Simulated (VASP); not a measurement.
# ScHg (R-3m) in VASP: notebook

ScHg is run at these levels: PBEsol; tasks: single point.

All numbers are computed with VASP 6.6.1; they aren't measurements. Logs are shortened: lines on timing, memory, paths and dates and some standing lists are left out, and cuts for length are marked.

## 1. The cell of the first run

It takes space group R-3m (No. 166, trigonal). The conventional cell has a = 4.971 Å, b = 4.971 Å, c = 5.907 Å, α = 90.00°, β = 90.00°, γ = 120.00°. Within 3.9 Å of Sc (site symmetry -3m) lie 8 Hg at 2.95 to 3.03 Å and 6 Sc at 3.48 Å. Within 3.9 Å of Hg (site symmetry -3m) lie 8 Sc at 2.95 to 3.03 Å and 6 Hg at 3.48 Å.

## 2. Single point, PBEsol (equal xy, yz and zx shear strains of -2 %)

Input file INCAR:

```
SYSTEM = ScHg
PREC = Accurate ; ENCUT = 520
EDIFF = 1E-6 ; ISMEAR = -1
SIGMA = 0.08 ; LREAL = .False.
LASPH = .True. ; NELM = 80
ALGO = Normal ; ISIF = 2
LWAVE = .False. ; LCHARG = .False.
GGA = PS ; NBANDS = 18
```

Input file KPOINTS:

```
regular mesh
0
Gamma
  12 12 12
  0 0 0
```

Input file POSCAR:

```
ScHg
1.0
    3.4800000000     -0.0348000000     -0.0348000000
   -0.0348000000      3.4800000000     -0.0348000000
   -0.0348000000     -0.0348000000      3.4800000000
Sc Hg
1 1
Direct
    0.5000000000      0.5000000000      0.5000000000
    0.0000000000      0.0000000000      0.0000000000
```

Potentials or basis: VASP PAW PBE potentials, release 64 (Sc_sv, Hg).

Started as:

```sh
> cat potpaw_PBE.64/Sc_sv/POTCAR potpaw_PBE.64/Hg/POTCAR > POTCAR
> mpirun -np 1 vasp_std > vasp.out
```

OUTCAR:

```text
SYSTEM = ScHg
   PREC = Accurate
   ENCUT = 520
   EDIFF = 1E-6
   ISMEAR = -1
   LREAL = .False.
   LASPH = .True.
   NELM = 80
   ISIF = 2
   GGA = PS

 ion  position               nearest neighbor table
   1  0.500  0.500  0.500-   2 2.95   2 2.95   2 3.03   2 3.03   2 3.03   2 3.03   2 3.03   2 3.03

   2  0.000  0.000  0.000-   1 2.95   1 2.95   1 3.03   1 3.03   1 3.03   1 3.03   1 3.03   1 3.03

  LATTYP: Found a trigonal (rhomboedric) cell.
 ALAT       =     3.4803479826
 COS(alpha) =    -0.0198960208

  Lattice vectors:

 A1 = (   3.4800000000,  -0.0348000000,  -0.0348000000)
 A2 = (  -0.0348000000,   3.4800000000,  -0.0348000000)
 A3 = (  -0.0348000000,  -0.0348000000,   3.4800000000)

Analysis of symmetry for initial positions (statically):
=====================================================================
 Subroutine PRICEL returns:
 Original cell was already a primitive cell.

 Routine SETGRP: Setting up the symmetry group for a
 trigonal (rhombohedral) supercell.

 Subroutine GETGRP returns: Found 12 space group operations
 (whereof 12 operations were pure point group operations)
 out of a pool of 12 trial point group operations.

The static configuration has the point symmetry D_3d.

Analysis of symmetry for dynamics (positions and initial velocities):
=====================================================================
 Subroutine PRICEL returns:
 Original cell was already a primitive cell.

 Routine SETGRP: Setting up the symmetry group for a
 trigonal (rhombohedral) supercell.

 Subroutine GETGRP returns: Found 12 space group operations
 (whereof 12 operations were pure point group operations)
 out of a pool of 12 trial point group operations.

The dynamic configuration has the point symmetry D_3d.

 Subroutine INISYM returns: Found 12 space group operations
 (whereof 12 operations are pure point group operations),
 and found     1 'primitive' translations

----------------------------------------------------------------------------------------

                                     Primitive cell

  volume of cell :      42.1315

  direct lattice vectors                    reciprocal lattice vectors
     3.480000000 -0.034800000 -0.034800000     0.287414385  0.002903176  0.002903176
    -0.034800000  3.480000000 -0.034800000     0.002903176  0.287414385  0.002903176
    -0.034800000 -0.034800000  3.480000000     0.002903176  0.002903176  0.287414385

  length of vectors
     3.480347983  3.480347983  3.480347983     0.287443709  0.287443709  0.287443709

  position of ions in fractional coordinates (direct lattice)
     0.500000000  0.500000000  0.500000000
     0.000000000  0.000000000  0.000000000

  ion indices of the primitive-cell ions
   primitive index   ion index
                 1           1
                 2           2

----------------------------------------------------------------------------------------

 KPOINTS: regular mesh

Automatic generation of k-mesh.
 Grid dimensions read from file:
 generate k-points for:   12   12   12

 Generating k-lattice:

  Cartesian coordinates                     Fractional coordinates (reciprocal lattice)
     0.023951199  0.000241931  0.000241931     0.083333333  0.000000000  0.000000000
     0.000241931  0.023951199  0.000241931     0.000000000  0.083333333  0.000000000
     0.000241931  0.000241931  0.023951199     0.000000000  0.000000000  0.083333333

  Length of vectors
     0.023953642  0.023953642  0.023953642

  Shift w.r.t. Gamma in fractional coordinates (k-lattice)
     0.000000000  0.000000000  0.000000000

 Subroutine IBZKPT returns following result:
 ===========================================

 Found    189 irreducible k-points:

 Following reciprocal coordinates:
            Coordinates               Weight
  0.000000  0.000000  0.000000      1.000000
  0.083333  0.000000  0.000000      6.000000
  0.166667  0.000000  0.000000      6.000000
  0.250000  0.000000  0.000000      6.000000
  0.333333 -0.000000  0.000000      6.000000
  0.416667  0.000000  0.000000      6.000000
[... 16 lines left out ...]
  0.500000  0.166667  0.000000     12.000000
 -0.416667  0.166667 -0.000000     12.000000
 [... further k-points ...]
   k-points           NKPTS =    189   k-points in BZ     NKDIM =    189   number of bands    NBANDS=     18
   number of dos      NEDOS =    301   number of ions     NIONS =      2
   total plane-waves  NPLWV =  21952
   dimension x,y,z NGX =    28 NGY =   28 NGZ =   28
   dimension x,y,z NGXF=    56 NGYF=   56 NGZF=   56
   ions per type =               1   1
   NGX,Y,Z   is equivalent  to a cutoff of  13.37, 13.37, 13.37 a.u.
   NGXF,Y,Z  is equivalent  to a cutoff of  26.75, 26.75, 26.75 a.u.
 SYSTEM =  ScHg
   PREC   = accura    normal or accurate (medium, high low for compatibility)
   ISTART =      0    job   : 0-new  1-cont  2-samecut
   ICHARG =      2    charge: 1-file 2-atom 10-const
   ISPIN  =      1    spin polarized calculation?
   LNONCOLLINEAR =      F non collinear calculations
   LSORBIT =      F    spin-orbit coupling
   LASPH  =      T    aspherical Exc in radial PAW
   ENCUT  =  520.0 eV  38.22 Ry    6.18 a.u.   6.47  6.47  6.47*2*pi/ulx,y,z
   NELM   =     80;   NELMIN=  2; NELMDL= -5     # of ELM steps
   EDIFF  = 0.1E-05   stopping-criterion for ELM
   LREAL  =      F    real-space projection
   EDIFFG = 0.1E-04   stopping-criterion for IOM
   NSW    =      0    number of steps for IOM
   IBRION =     -1    ionic relax: 0-MD 1-quasi-New 2-CG
   NFREE  =      0    steps in history (QN), initial steepest desc. (CG)
   ISIF   =      2    stress and relaxation
   ISYM   =      2    0-nonsym 1-usesym 2-fastsym
   POTIM  = 0.5000    time-step for ionic-motion
   TEBEG  =    0.0;   TEEND  =   0.0 temperature during run
   PSTRESS=    0.0 pullay stress
   NELECT =      23.0000    total number of electrons
   NUPDOWN=      -1.0000    fix difference up-down
   EMIN   =  10.00;   EMAX   =-10.00  energy-range for DOS
   EFERMI =   0.00;   METHOD = LEGACY
   ISMEAR =    -1;   SIGMA  =   0.08  broadening in eV -4-tet -1-fermi 0-gaus
   EFERMI_NEDOS =   21; number of points for ismear=-14 and -15
   IALGO  =     38    algorithm
   IMIX   =      4    mixing-type and parameters
     AMIX     =   0.40;   BMIX     =  1.00
     AMIX_MAG =   1.60;   BMIX_MAG =  1.00
  volume/ion in A,a.u.               =      21.07       142.16
  Fermi-wavevector in a.u.,A,eV,Ry     =   1.337977  2.528410 24.356905  1.790182
  Thomas-Fermi vector in A             =   2.466483
   LORBIT       =      0    0 simple, 1 ext, 2 COOP (PROOUT), +10 PAW based schemes
   GGA     = PS    functional components
   LHFCALC =     F    Hartree Fock is set to
   AEXX    =    0.0000 exact exchange contribution
   IVDW    =     0    specifies the selected vdW correction
   LEPSILON=     F    determine dielectric tensor
   LRPA    =     F    only Hartree local field effects (RPA)
 non-spin polarized calculation
  energy-cutoff  :      520.00
  volume of cell :       42.13
 maximum number of plane-waves:      1159
 NGX is ok and might be reduce to    28
   NGX = 13   NGY = 13   NGZ = 13

 number of electron      22.9999999 magnetization

 Free energy of the ion-electron system (eV)
  ---------------------------------------------------
  ext. energy  EPLUGINS =         0.00000000
  ---------------------------------------------------
  free energy    TOTEN  =        -8.26899696 eV

  energy without entropy =       -8.22387189  energy(sigma->0) =       -8.24643442

 E-fermi :   4.4313     XC(G=0): -11.1783

 val. band max:        4.4206383563   @ k =  -0.3333   0.2500   0.1667
 cond. band min:       4.4414119183   @ k =   0.4167   0.0000   0.0000
 fundamental gap:      0.0207735620
 Fermi energy:         4.4313373501

 k-point     1 :       0.0000    0.0000    0.0000
  band No.  band energies     occupation
      1     -45.4301      2.00000
      2     -24.0956      2.00000
      3     -24.0882      2.00000
      4     -24.0882      2.00000
      5      -4.2008      2.00000
      6      -3.5724      2.00000
[... 10 lines left out ...]
     17       9.4087      0.00000
     18       9.4087      0.00000

 k-point     2 :       0.0833    0.0000    0.0000
  band No.  band energies     occupation
      1     -45.4294      2.00000
      2     -24.1007      2.00000
      3     -24.0911      2.00000
      4     -24.0876      2.00000
      5      -4.1005      2.00000
      6      -3.5597      2.00000
[... 10 lines left out ...]
     17       9.7244      0.00000
     18       9.7302      0.00000

 k-point     3 :       0.1667    0.0000    0.0000
  band No.  band energies     occupation
      1     -45.4276      2.00000
      2     -24.1231      2.00000
      3     -24.0909      2.00000
      4     -24.0861      2.00000
      5      -3.8394      2.00000
      6      -3.5247      2.00000
[... 10 lines left out ...]
     17      10.5046      0.00000
     18      10.5390      0.00000

 k-point     4 :       0.2500    0.0000    0.0000
  band No.  band energies     occupation
      1     -45.4252      2.00000
      2     -24.1548      2.00000
      3     -24.0891      2.00000
      4     -24.0839      2.00000
      5      -3.5811      2.00000
      6      -3.4760      2.00000
[... 10 lines left out ...]
     17      11.5175      0.00000
     18      11.5864      0.00000

 k-point     5 :       0.3333   -0.0000    0.0000
  band No.  band energies     occupation
      1     -45.4228      2.00000
      2     -24.1865      2.00000
      3     -24.0873      2.00000
      4     -24.0818      2.00000
      5      -3.4262      2.00000
      6      -3.4216      2.00000
[... 10 lines left out ...]
     17      12.6710      0.00000
     18      12.7618      0.00000

 k-point     6 :       0.4167    0.0000    0.0000
  band No.  band energies     occupation
      1     -45.4210      2.00000
      2     -24.2095      2.00000
      3     -24.0859      2.00000
      4     -24.0802      2.00000
      5      -3.3891      2.00000
      6      -3.3275      2.00000
[... 10 lines left out ...]
     17      13.8784      0.00000
     18      13.9530      0.00000

 k-point     7 :       0.5000    0.0000    0.0000
  band No.  band energies     occupation
      1     -45.4203      2.00000
      2     -24.2179      2.00000
      3     -24.0854      2.00000
      4     -24.0796      2.00000
      5      -3.3754      2.00000
      6      -3.2952      2.00000
[... 10 lines left out ...]
     17      14.4080      0.00000
     18      14.7042      0.00000

 k-point     8 :       0.0833    0.0833    0.0000
  band No.  band energies     occupation
      1     -45.4288      2.00000
      2     -24.1030      2.00000
      3     -24.0955      2.00000
      4     -24.0886      2.00000
      5      -3.9961      2.00000
      6      -3.5285      2.00000
[... 10 lines left out ...]
     17       9.1929      0.00000
     18      10.0259      0.00000
[... 229 lines left out ...]
     17       8.8071      0.00000
     18      11.2998      0.00000

 k-point    20 :       0.2500    0.1667    0.0000
  band No.  band energies     occupation
      1     -45.4229      2.00000
      2     -24.1521      2.00000
      3     -24.1168      2.00000
      4     -24.0839      2.00000
      5      -3.4749      2.00000
      6      -3.2364      2.00000
[... 10 lines left out ...]
     17       9.4730      0.00000
     18      12.0991      0.00000

 k-point    21 :       0.3333    0.1667    0.0000
  band No.  band energies     occupation
      1     -45.4205      2.00000
      2     -24.1825      2.00000
      3     -24.1144      2.00000
      4     -24.0816      2.00000
      5      -3.4134      2.00000
      6      -3.1797      2.00000
[... 10 lines left out ...]
     17      10.2144      0.00000
     18      13.0561      0.00000

 k-point    22 :       0.4167    0.1667   -0.0000
  band No.  band energies     occupation
      1     -45.4188      2.00000
      2     -24.2046      2.00000
      3     -24.1123      2.00000
      4     -24.0798      2.00000
      5      -3.3752      2.00000
      6      -3.1560      2.00000
[... 10 lines left out ...]
     17      10.9257      0.00000
     18      14.0143      0.00000

 k-point    23 :       0.5000    0.1667    0.0000
  band No.  band energies     occupation
      1     -45.4181      2.00000
      2     -24.2125      2.00000
      3     -24.1114      2.00000
      4     -24.0791      2.00000
      5      -3.3635      2.00000
      6      -3.1561      2.00000
[... 10 lines left out ...]
     17      11.4144      0.00000
     18      13.4111      0.00000

 k-point    24 :      -0.4167    0.1667   -0.0000
  band No.  band energies     occupation
      1     -45.4188      2.00000
      2     -24.2041      2.00000
      3     -24.1120      2.00000
      4     -24.0797      2.00000
      5      -3.3803      2.00000
      6      -3.1594      2.00000
[... 10 lines left out ...]
     17      11.1722      0.00000
     18      13.7117      0.00000

 [... further k-points ...]
[... 5 lines left out ...]
  --------------------------------------------------------------------------------------
  -------------------------------------------------------------------------------------
  Total       -0.1791760     -0.1791760     -0.1791760      0.3020284      0.3020284      0.3020284
  in kB       -6.8137145     -6.8137145     -6.8137145     11.4855515     11.4855515     11.4855515
  external PRESSURE =      -6.8137145 kB  Pullay stress =       0.0000000 kB

 VOLUME and BASIS-vectors are now :
 -----------------------------------------------------------------------------
  energy-cutoff  :      520.00
  volume of cell :       42.13
      direct lattice vectors                 reciprocal lattice vectors
     3.480000000 -0.034800000 -0.034800000     0.287414385  0.002903176  0.002903176
    -0.034800000  3.480000000 -0.034800000     0.002903176  0.287414385  0.002903176
    -0.034800000 -0.034800000  3.480000000     0.002903176  0.002903176  0.287414385

 POSITION                                       TOTAL-FORCE (eV/Angst)
 -----------------------------------------------------------------------------------
      1.70520      1.70520      1.70520        -0.000000      0.000000      0.000000
      0.00000      0.00000      0.00000         0.000000     -0.000000      0.000000
 -----------------------------------------------------------------------------------
    total drift:                               -0.000000      0.000000      0.000000

  FREE ENERGIE OF THE ION-ELECTRON SYSTEM (eV)
  ---------------------------------------------------
  free  energy   TOTEN  =        -8.2689969558 eV

  energy  without entropy=       -8.2238718856  energy(sigma->0) =       -8.24643442
```

Wall time 43 s (1 thread of Intel Xeon 6975P-C (Granite Rapids), shared host); peak memory 0.27 GiB.

Results:

| Property | Result |
| --- | --- |
| Free energy | -8.2690 eV |
| Pressure | -0.7 GPa |

Stress tensor (GPa, compression positive):
```
-0.68  1.15  1.15
 1.15 -0.68  1.15
 1.15  1.15 -0.68
```

Caveat: the cell differs from its parent crystal (equal xy, yz and zx shear strains of -2 %); the PAW data sets were made with another functional, which shifts forces and pressure a little; spin-orbit coupling is left out, which moves the levels of the heavy elements.

(Continued in part 2 of 2.)
